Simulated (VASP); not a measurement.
# TaAl3 (I4/mmm) in VASP: further runs

Runs on TaAl3. Level: PBEsol. Tasks: single point.

All numbers are computed with VASP 6.6.1; they aren't measurements. Logs are shortened: lines on timing, memory, paths and dates and some standing lists are left out, and cuts for length are marked.

### Step 1. The cell of the first run

Symmetry: I4/mmm, No. 139, tetragonal system. Conventional cell: a = 3.829 Å, b = 3.829 Å, c = 8.503 Å, α = 90.00°, β = 90.00°, γ = 90.00°. Within 3.6 Å of Ta (site symmetry 4/mmm) lie 12 Al at 2.71 to 2.86 Å. Al (site symmetry 4/mmm) has 4 Ta at 2.71 Å and 8 Al at 2.86 Å within 3.6 Å. Within 3.6 Å of Al (site symmetry -4m2) lie 8 Al at 2.71 to 2.86 Å and 4 Ta at 2.86 Å.

### Step 2. Single point, PBEsol

File INCAR:

```
SYSTEM = TaAl3
ALGO     = Fast           ! electronic algorithm
EDIFF    = 1E-7           ! SCF threshold, eV
ENCUT    = 520            ! plane-wave cutoff, eV
GGA      = PS             ! functional
ISIF     = 2              ! what is computed and relaxed
ISMEAR   = 0              ! smearing method
LASPH    = .TRUE.         ! aspherical terms in the spheres
LCHARG   = .FALSE.        ! write CHGCAR
LREAL    = .FALSE.        ! projectors in reciprocal space
LWAVE    = .FALSE.        ! write WAVECAR
NBANDS   = 18             ! bands
NELM     = 60             ! most SCF steps
PREC     = Accurate       ! precision mode
SIGMA    = 0.1            ! smearing width, eV
```

File KPOINTS:

```
k-points
0
G
  16 16 16
  0 0 0
```

File POSCAR:

```
TaAl3
1.0
   -1.9145595457      1.9145595457      4.2514889255
    1.9145595457     -1.9145595457      4.2514889255
    1.9145595457      1.9145595457     -4.2514889255
Ta Al
1 3
Direct
    0.5000000000      0.5000000000      0.0000000000
    0.0000000000      0.0000000000      0.0000000000
    0.7500000000      0.2500000000      0.5000000000
    0.2500000000      0.7500000000      0.5000000000
```

Potentials or basis: VASP PAW PBE potentials, release 64 (Ta_pv, Al).

Started as:

```console
> cat potpaw_PBE.64/Ta_pv/POTCAR potpaw_PBE.64/Al/POTCAR > POTCAR
> mpirun -np 1 vasp_std > vasp.out
```

OUTCAR:

```text
SYSTEM = TaAl3
   EDIFF = 1E-7
   ENCUT = 520
   GGA = PS
   ISIF = 2
   ISMEAR = 0
   LASPH = .TRUE.
   LREAL = .FALSE.
   NELM = 60
   PREC = Accurate

 ion  position               nearest neighbor table
   1  0.500  0.500  0.000-   2 2.71   2 2.71   2 2.71   2 2.71   4 2.86   3 2.86   4 2.86   3 2.86
                             4 2.86   4 2.86   3 2.86   3 2.86
   2  0.000  0.000  0.000-   1 2.71   1 2.71   1 2.71   1 2.71   4 2.86   3 2.86   4 2.86   4 2.86
                             3 2.86   3 2.86   4 2.86   3 2.86
   3  0.750  0.250  0.500-   4 2.71   4 2.71   4 2.71   4 2.71   2 2.86   1 2.86   2 2.86   2 2.86
                             1 2.86   1 2.86   2 2.86   1 2.86
   4  0.250  0.750  0.500-   3 2.71   3 2.71   3 2.71   3 2.71   2 2.86   1 2.86   2 2.86   1 2.86
                             2 2.86   2 2.86   1 2.86   1 2.86

  LATTYP: Found a body centered tetragonal cell.
 ALAT       =     3.8291190914
 C/A-ratio  =     2.2206094008

  Lattice vectors:

 A1 = (  -1.9145595457,   1.9145595457,   4.2514889255)
 A2 = (   1.9145595457,  -1.9145595457,   4.2514889255)
 A3 = (   1.9145595457,   1.9145595457,  -4.2514889255)

Analysis of symmetry for initial positions (statically):
=====================================================================
 Subroutine PRICEL returns:
 Original cell was already a primitive cell.

 Routine SETGRP: Setting up the symmetry group for a
 body centered tetragonal supercell.

 Subroutine GETGRP returns: Found 16 space group operations
 (whereof 16 operations were pure point group operations)
 out of a pool of 16 trial point group operations.

The static configuration has the point symmetry D_4h.

Analysis of symmetry for dynamics (positions and initial velocities):
=====================================================================
 Subroutine PRICEL returns:
 Original cell was already a primitive cell.

 Routine SETGRP: Setting up the symmetry group for a
 body centered tetragonal supercell.

 Subroutine GETGRP returns: Found 16 space group operations
 (whereof 16 operations were pure point group operations)
 out of a pool of 16 trial point group operations.

The dynamic configuration has the point symmetry D_4h.

 Subroutine INISYM returns: Found 16 space group operations
 (whereof 16 operations are pure point group operations),
 and found     1 'primitive' translations

----------------------------------------------------------------------------------------

                                     Primitive cell

[... 97 lines left out ...]
   NSW    =      0    number of steps for IOM
   IBRION =     -1    ionic relax: 0-MD 1-quasi-New 2-CG
   NFREE  =      0    steps in history (QN), initial steepest desc. (CG)
   ISIF   =      2    stress and relaxation
   ISYM   =      2    0-nonsym 1-usesym 2-fastsym
   POTIM  = 0.5000    time-step for ionic-motion
   TEBEG  =    0.0;   TEEND  =   0.0 temperature during run
   PSTRESS=    0.0 pullay stress
   NELECT =      20.0000    total number of electrons
   NUPDOWN=      -1.0000    fix difference up-down
   EMIN   =  10.00;   EMAX   =-10.00  energy-range for DOS
   EFERMI =   0.00;   METHOD = LEGACY
   ISMEAR =     0;   SIGMA  =   0.10  broadening in eV -4-tet -1-fermi 0-gaus
   EFERMI_NEDOS =   21; number of points for ismear=-14 and -15
   IALGO  =     68    algorithm
   IMIX   =      4    mixing-type and parameters
     AMIX     =   0.40;   BMIX     =  1.00
     AMIX_MAG =   1.60;   BMIX_MAG =  1.00
  volume/ion in A,a.u.               =      15.58       105.17
  Fermi-wavevector in a.u.,A,eV,Ry     =   1.120741  2.117893 17.089737  1.256060
  Thomas-Fermi vector in A             =   2.257390
   LORBIT       =      0    0 simple, 1 ext, 2 COOP (PROOUT), +10 PAW based schemes
   GGA     = PS    functional components
   LHFCALC =     F    Hartree Fock is set to
   AEXX    =    0.0000 exact exchange contribution
   IVDW    =     0    specifies the selected vdW correction
   LEPSILON=     F    determine dielectric tensor
   LRPA    =     F    only Hartree local field effects (RPA)
 non-spin polarized calculation
 RMM-DIIS sequential band-by-band and
 Gauss-broadening in eV      SIGMA  =   0.10
  energy-cutoff  :      520.00
  volume of cell :       62.34
 maximum number of plane-waves:      1696
 NGX is ok and might be reduce to    40
   NGX = 19   NGY = 19   NGZ = 19

 number of electron      20.0000000 magnetization

 Free energy of the ion-electron system (eV)
  ---------------------------------------------------
  ext. energy  EPLUGINS =         0.00000000
  ---------------------------------------------------
  free energy    TOTEN  =       -26.09862188 eV

  energy without entropy =      -26.09516684  energy(sigma->0) =      -26.09689436

 E-fermi :   8.0911     XC(G=0): -11.2491

 val. band max:        8.0840062533   @ k =  -0.4375   0.4375   0.3750
 cond. band min:       8.1023345599   @ k =  -0.3750   0.3750   0.3750
 fundamental gap:      0.0183283066
 Fermi energy:         8.0911414336

 k-point     1 :       0.0000    0.0000    0.0000
  band No.  band energies     occupation
      1     -26.1268      2.00000
      2     -26.1268      2.00000
      3     -25.9342      2.00000
      4      -2.8997      2.00000
      5       4.0561      2.00000
      6       5.0847      2.00000
[... 481 lines left out ...]
      5       4.1388      2.00000
      6       4.8627      2.00000
[... 10 lines left out ...]
     17      13.3238      0.00000
     18      14.4418      0.00000

 [... further k-points ...]

------------------------ aborting loop because EDIFF is reached ----------------------------------------

  FORCE on cell =-STRESS in cart. coord.  units (eV):
  Direction    XX          YY          ZZ          XY          YZ          ZX
  --------------------------------------------------------------------------------------
  -------------------------------------------------------------------------------------
  Total        0.0590155      0.0590155      0.0311939      0.0000000     -0.0000000     -0.0000000
  in kB        1.5168340      1.5168340      0.8017537      0.0000000     -0.0000000     -0.0000000
  external PRESSURE =       1.2784739 kB  Pullay stress =       0.0000000 kB

 VOLUME and BASIS-vectors are now :
 -----------------------------------------------------------------------------
  energy-cutoff  :      520.00
  volume of cell :       62.34
      direct lattice vectors                 reciprocal lattice vectors
    -1.914559546  1.914559546  4.251488926     0.000000000  0.261156672  0.117605857
     1.914559546 -1.914559546  4.251488926     0.261156672  0.000000000  0.117605857
     1.914559546  1.914559546 -4.251488926     0.261156672  0.261156672  0.000000000

 POSITION                                       TOTAL-FORCE (eV/Angst)
 -----------------------------------------------------------------------------------
      0.00000      0.00000      4.25149        -0.000000     -0.000000      0.000000
      0.00000      0.00000      0.00000        -0.000000     -0.000000      0.000000
     -0.00000      1.91456      2.12574        -0.000000     -0.000000      0.000000
      1.91456     -0.00000      2.12574         0.000000      0.000000     -0.000000
 -----------------------------------------------------------------------------------
    total drift:                               -0.000000     -0.000000      0.000000

  FREE ENERGIE OF THE ION-ELECTRON SYSTEM (eV)
  ---------------------------------------------------
  free  energy   TOTEN  =       -26.0986218789 eV

  energy  without entropy=      -26.0951668388  energy(sigma->0) =      -26.09689436
```

Wall time 9.4 min (1 thread of Intel Xeon Platinum 8559C (Emerald Rapids), shared host); peak memory 0.53 GiB.

What came out:

| Property | Result |
| --- | --- |
| Free energy | -26.0986 eV |
| Pressure | 0.1 GPa |
| Band gap on the k mesh | zero (bands 10 and 11 overlap by 0.50 eV) |

Caveat: the PAW data sets were made with another functional, which shifts forces and pressure a little; spin-orbit coupling is left out, which moves the levels of the heavy elements.

### Step 3. Single point, PBEsol

File INCAR:

```
  PREC = Accurate
  ENCUT = 520
  EDIFF = 1E-6
  ISMEAR = 0
  SIGMA = 0.15
  LREAL = False
  LASPH = True
  NELM = 80
  ALGO = Fast
  ISIF = 2
  LWAVE = False
  LCHARG = False
  GGA = PS
  NBANDS = 18
```

File KPOINTS:

```
Automatic mesh
0
Gamma
  16 16 16
```

POSCAR is that of step 2.

Potentials or basis: VASP PAW PBE potentials, release 64 (Ta_pv, Al).

Started as:

```console
> cat potpaw_PBE.64/Ta_pv/POTCAR potpaw_PBE.64/Al/POTCAR > POTCAR
> mpirun -np 1 vasp_std > vasp.out
```

Wall time 7 min (1 thread of Intel Xeon Platinum 8559C (Emerald Rapids), shared host); peak memory 0.52 GiB.

The run converged. Its results:

```
Free energy            : -26.1007 eV
Pressure               : 0.1 GPa
Band gap on the k mesh : zero (bands 10 and 11 overlap by 0.50 eV)
```

Levels at points of the mesh, in eV from the Fermi level:
```tsv
k point	band 8	band 9	band 10	band 11	band 12	band 13
(0.00, 0.00, 0.00)	-2.27	-2.27	0.14	1.31	1.31	1.78
(0.50, 0.00, 0.00)	-2.29	-1.36	-0.34	1.60	1.62	2.55
(0.50, 0.50, 0.00)	-3.45	-3.08	-2.18	1.10	2.08	2.45
(0.50, 0.50, 0.50)	-1.38	-1.33	-0.06	-0.06	0.35	2.89
```

Caveat: the PAW data sets were made with another functional, which shifts forces and pressure a little; spin-orbit coupling is left out, which moves the levels of the heavy elements.
